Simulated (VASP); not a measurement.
# Si (P-1) in VASP: a series of runs

Si is run at these levels: PBEsol; tasks: single point.

Program: VASP 6.6.1. These are calculated values, not measurements. Logs are shortened: lines on timing, memory, paths and dates and some standing lists are left out, and cuts for length are marked.

**1. The cell of the first run**

The typed cell holds 2 atoms: a = 3.778 Å, b = 3.805 Å, c = 3.750 Å, α = 61.49°, β = 61.10°, γ = 60.82°.

**2. Single point, PBEsol**

Input file INCAR:

```
SYSTEM = Si
PREC = Accurate ; ENCUT = 500
EDIFF = 1E-6 ; ISMEAR = 0
SIGMA = 0.01 ; LREAL = .False.
LASPH = .True. ; NELM = 120
ALGO = Normal ; ISIF = 2
LWAVE = .False. ; LCHARG = .False.
GGA = PS ; NBANDS = 11
GGA_COMPAT = .False.
```

Input file KPOINTS:

```
Automatic mesh
0
Gamma
  4 4 4
  0 0 0
```

Input file POSCAR:

```
Si
1.0
   -0.0392800000      2.6565700000      2.6864200000
    2.6717600000     -0.0612400000      2.7083800000
    2.6479600000      2.6547300000     -0.0374400000
Si
2
Direct
    0.7277800000      0.7563600000      0.7492800000
    0.4807220191      0.5085501935      0.5165676642
```

Potentials or basis: VASP PAW PBE potentials, release 64 (Si).

Run with:

```
> cat potpaw_PBE.64/Si/POTCAR > POTCAR
> mpirun -np 1 vasp_std > vasp.out
```

OUTCAR:

```text
SYSTEM = Si
   PREC = Accurate
   ENCUT = 500
   EDIFF = 1E-6
   ISMEAR = 0
   LREAL = .False.
   LASPH = .True.
   NELM = 120
   ISIF = 2
   GGA = PS

 ion  position               nearest neighbor table
   1  0.728  0.756  0.749-   2 2.23   2 2.35   2 2.37   2 2.39
   2  0.481  0.509  0.517-   1 2.23   1 2.35   1 2.37   1 2.39

  Warning from LATTYP: Got some problem with cell dimensions!
  Tried to take original basis but could not verify dimensions!
  LATTYP: Found a triclinic cell.
 ALAT       =     6.5990580827
 B/A-ratio  =     0.5817258156
 C/A-ratio  =     0.5682262504
 COS(alpha) =     0.0025806976
 COS(beta)  =     0.2782408151
 COS(gamma) =     0.8686093961

  Lattice vectors:

 A1 = (   2.7503200000,  -5.3743800000,  -2.6644600000)
 A2 = (   2.7110400000,  -2.7178100000,   0.0219600000)
 A3 = (  -2.6479600000,  -2.6547300000,   0.0374400000)

Analysis of symmetry for initial positions (statically):
=====================================================================
 Subroutine PRICEL returns:
 Original cell was already a primitive cell.

 Routine SETGRP: Setting up the symmetry group for a
 triclinic supercell.

 Subroutine GETGRP returns: Found  2 space group operations
 (whereof  1 operations were pure point group operations)
 out of a pool of  2 trial point group operations.

The static configuration has the point symmetry C_1 .
 The point group associated with its full space group is S_2 .

Analysis of symmetry for dynamics (positions and initial velocities):
=====================================================================
 Subroutine PRICEL returns:
 Original cell was already a primitive cell.

 Routine SETGRP: Setting up the symmetry group for a
 triclinic supercell.

 Subroutine GETGRP returns: Found  2 space group operations
 (whereof  1 operations were pure point group operations)
 out of a pool of  2 trial point group operations.

The dynamic configuration has the point symmetry C_1 .
 The point group associated with its full space group is S_2 .

 Subroutine INISYM returns: Found  2 space group operations
 (whereof  1 operations are pure point group operations),
 and found     1 'primitive' translations

----------------------------------------------------------------------------------------

                                     Primitive cell

  volume of cell :      39.0900

  direct lattice vectors                    reciprocal lattice vectors
    -0.039280000  2.656570000  2.686420000    -0.183876195  0.186024768  0.185596267
     2.671760000 -0.061240000  2.708380000     0.184987909 -0.181940592  0.182623806
     2.647960000  2.654730000 -0.037440000     0.188270989  0.186335386 -0.181512091

  length of vectors
     3.778327606  3.804914462  3.749758031     0.320720507  0.317292231  0.321112878

  position of ions in fractional coordinates (direct lattice)
     0.727780000  0.756360000  0.749280000
     0.480722019  0.508550193  0.516567664

  ion indices of the primitive-cell ions
   primitive index   ion index
                 1           1
                 2           2

----------------------------------------------------------------------------------------

 KPOINTS: Automatic mesh

Automatic generation of k-mesh.
 Grid dimensions read from file:
 generate k-points for:    4    4    4

 Generating k-lattice:

  Cartesian coordinates                     Fractional coordinates (reciprocal lattice)
    -0.045969049  0.046506192  0.046399067     0.250000000  0.000000000 -0.000000000
     0.046246977 -0.045485148  0.045655951     0.000000000  0.250000000  0.000000000
     0.047067747  0.046583847 -0.045378023     0.000000000  0.000000000  0.250000000

  Length of vectors
     0.080180127  0.079323058  0.080278220

  Shift w.r.t. Gamma in fractional coordinates (k-lattice)
     0.000000000  0.000000000  0.000000000

 Subroutine IBZKPT returns following result:
 ===========================================

 Found     36 irreducible k-points:

 Following reciprocal coordinates:
            Coordinates               Weight
  0.000000  0.000000  0.000000      1.000000
  0.250000  0.000000  0.000000      2.000000
  0.500000  0.000000  0.000000      1.000000
 -0.000000  0.250000  0.000000      2.000000
  0.250000  0.250000  0.000000      2.000000
  0.500000  0.250000  0.000000      2.000000
[... 16 lines left out ...]
  0.000000 -0.250000  0.250000      2.000000
  0.250000 -0.250000  0.250000      2.000000
 [... further k-points ...]
   k-points           NKPTS =     36   k-points in BZ     NKDIM =     36   number of bands    NBANDS=     11
   number of dos      NEDOS =    301   number of ions     NIONS =      2
   total plane-waves  NPLWV =  21952
   dimension x,y,z NGX =    28 NGY =   28 NGZ =   28
   dimension x,y,z NGXF=    56 NGYF=   56 NGZF=   56
   ions per type =               2
   NGX,Y,Z   is equivalent  to a cutoff of  12.32, 12.23, 12.41 a.u.
   NGXF,Y,Z  is equivalent  to a cutoff of  24.64, 24.47, 24.83 a.u.
 SYSTEM =  Si
   PREC   = accura    normal or accurate (medium, high low for compatibility)
   ISTART =      0    job   : 0-new  1-cont  2-samecut
   ICHARG =      2    charge: 1-file 2-atom 10-const
   ISPIN  =      1    spin polarized calculation?
   LNONCOLLINEAR =      F non collinear calculations
   LSORBIT =      F    spin-orbit coupling
   LASPH  =      T    aspherical Exc in radial PAW
   ENCUT  =  500.0 eV  36.75 Ry    6.06 a.u.   6.89  6.94  6.84*2*pi/ulx,y,z
   NELM   =    120;   NELMIN=  2; NELMDL= -5     # of ELM steps
   EDIFF  = 0.1E-05   stopping-criterion for ELM
   LREAL  =      F    real-space projection
   EDIFFG = 0.1E-04   stopping-criterion for IOM
   NSW    =      0    number of steps for IOM
   IBRION =     -1    ionic relax: 0-MD 1-quasi-New 2-CG
   NFREE  =      0    steps in history (QN), initial steepest desc. (CG)
   ISIF   =      2    stress and relaxation
   ISYM   =      2    0-nonsym 1-usesym 2-fastsym
   POTIM  = 0.5000    time-step for ionic-motion
   TEBEG  =    0.0;   TEEND  =   0.0 temperature during run
   PSTRESS=    0.0 pullay stress
   NELECT =       8.0000    total number of electrons
   NUPDOWN=      -1.0000    fix difference up-down
   EMIN   =  10.00;   EMAX   =-10.00  energy-range for DOS
   EFERMI =   0.00;   METHOD = LEGACY
   ISMEAR =     0;   SIGMA  =   0.01  broadening in eV -4-tet -1-fermi 0-gaus
   EFERMI_NEDOS =   21; number of points for ismear=-14 and -15
   IALGO  =     38    algorithm
   IMIX   =      4    mixing-type and parameters
     AMIX     =   0.40;   BMIX     =  1.00
     AMIX_MAG =   1.60;   BMIX_MAG =  1.00
  volume/ion in A,a.u.               =      19.55       131.90
  Fermi-wavevector in a.u.,A,eV,Ry     =   0.964753  1.823119 12.663603  0.930749
  Thomas-Fermi vector in A             =   2.094411
   LORBIT       =      0    0 simple, 1 ext, 2 COOP (PROOUT), +10 PAW based schemes
   GGA     = PS    functional components
   LHFCALC =     F    Hartree Fock is set to
   AEXX    =    0.0000 exact exchange contribution
   IVDW    =     0    specifies the selected vdW correction
   LEPSILON=     F    determine dielectric tensor
   LRPA    =     F    only Hartree local field effects (RPA)
 non-spin polarized calculation
 Gauss-broadening in eV      SIGMA  =   0.01
  energy-cutoff  :      500.00
  volume of cell :       39.09
 maximum number of plane-waves:      1001
   NGX = 13   NGY = 13   NGZ = 13

 number of electron       8.0000000 magnetization

 Free energy of the ion-electron system (eV)
  ---------------------------------------------------
  ext. energy  EPLUGINS =         0.00000000
  ---------------------------------------------------
  free energy    TOTEN  =       -11.19967352 eV

  energy without entropy =      -11.19967352  energy(sigma->0) =      -11.19967352

 E-fermi :   6.4347     XC(G=0):  -9.6241

 val. band max:        6.3947679951   @ k =   0.0000   0.0000   0.0000
 cond. band min:       6.4744540428   @ k =   0.5000  -0.0000   0.5000
 fundamental gap:      0.0796860476
 Fermi energy:         6.4346938570

 k-point     1 :       0.0000    0.0000    0.0000
  band No.  band energies     occupation
      1      -6.1046      2.00000
      2       5.7142      2.00000
      3       6.1395      2.00000
      4       6.3948      2.00000
      5       8.2365      0.00000
      6       8.3710      0.00000
      7       8.9716      0.00000
      8       9.8152      0.00000
      9      13.6477      0.00000
     10      13.8713      0.00000
     11      13.9066      0.00000

 k-point     2 :       0.2500    0.0000    0.0000
  band No.  band energies     occupation
      1      -5.2933      2.00000
      2       2.0623      2.00000
      3       5.0810      2.00000
      4       5.5253      2.00000
      5       8.0746      0.00000
      6       9.1238      0.00000
      7       9.9845      0.00000
      8      13.0018      0.00000
      9      13.2404      0.00000
     10      13.3297      0.00000
     11      14.9491      0.00000

 k-point     3 :       0.5000    0.0000    0.0000
  band No.  band energies     occupation
      1      -3.7411      2.00000
      2      -1.0281      2.00000
      3       4.6412      2.00000
      4       5.0997      2.00000
      5       7.6034      0.00000
      6       8.8722      0.00000
      7       9.7890      0.00000
      8      13.6167      0.00000
      9      16.4907      0.00000
     10      16.7988      0.00000
     11      17.0572      0.00000
[... 267 lines left out ...]
 k-point    23 :       0.0000   -0.2500    0.2500
  band No.  band energies     occupation
      1      -4.1132      2.00000
      2       0.7500      2.00000
      3       2.1463      2.00000
      4       4.5973      2.00000
      5       8.2966      0.00000
      6      11.0625      0.00000
      7      11.2606      0.00000
      8      12.4380      0.00000
      9      12.6217      0.00000
     10      15.4252      0.00000
     11      18.4940      0.00000

 k-point    24 :       0.2500   -0.2500    0.2500
  band No.  band energies     occupation
      1      -3.4175      2.00000
      2      -0.2273      2.00000
      3       2.2143      2.00000
      4       3.8966      2.00000
      5       7.5780      0.00000
      6      10.3625      0.00000
      7      11.8059      0.00000
      8      12.3410      0.00000
      9      16.2217      0.00000
     10      16.4755      0.00000
     11      18.3765      0.00000

 [... further k-points ...]
[... 5 lines left out ...]
  --------------------------------------------------------------------------------------
  -------------------------------------------------------------------------------------
  Total        1.0951472      1.0316952      0.8407667      0.9105525      1.2371219      0.8612668
  in kB       44.8866464     42.2859484     34.4603876     37.3206882     50.7057409     35.3006224
  external PRESSURE =      40.5443275 kB  Pullay stress =       0.0000000 kB

 VOLUME and BASIS-vectors are now :
 -----------------------------------------------------------------------------
  energy-cutoff  :      500.00
  volume of cell :       39.09
      direct lattice vectors                 reciprocal lattice vectors
    -0.039280000  2.656570000  2.686420000    -0.183876195  0.186024768  0.185596267
     2.671760000 -0.061240000  2.708380000     0.184987909 -0.181940592  0.182623806
     2.647960000  2.654730000 -0.037440000     0.188270989  0.186335386 -0.181512091

 POSITION                                       TOTAL-FORCE (eV/Angst)
 -----------------------------------------------------------------------------------
      3.97629      3.87622      3.97558         1.081310      0.962814      0.627879
      2.70769      2.61728      2.64943        -1.081310     -0.962814     -0.627879
 -----------------------------------------------------------------------------------
    total drift:                               -0.000000      0.000000     -0.000000

  FREE ENERGIE OF THE ION-ELECTRON SYSTEM (eV)
  ---------------------------------------------------
  free  energy   TOTEN  =       -11.1996735237 eV

  energy  without entropy=      -11.1996735237  energy(sigma->0) =      -11.19967352
```

Run time: 13 s. Hardware: 1 thread of Intel Xeon 8259CL, shared host; peak memory 0.15 GiB.

What came out:

| Property | Result |
| --- | --- |
| Free energy | -11.1997 eV |
| Pressure | 4.1 GPa |
| Largest force | 1.578 eV/Å |
| Band gap on the k mesh | 0.08 eV, indirect (least direct gap 1.84 eV) |

Forces in eV/Å, atoms in the order of the input:
```
Si   1.081  0.963  0.628
Si  -1.081 -0.963 -0.628
```

Caveat: the k points lie up to 0.50 Å⁻¹ apart; the PAW data sets were made with another functional, which shifts forces and pressure a little. A k mesh can miss the band edges.

(Part 1 of 2 ends here.)
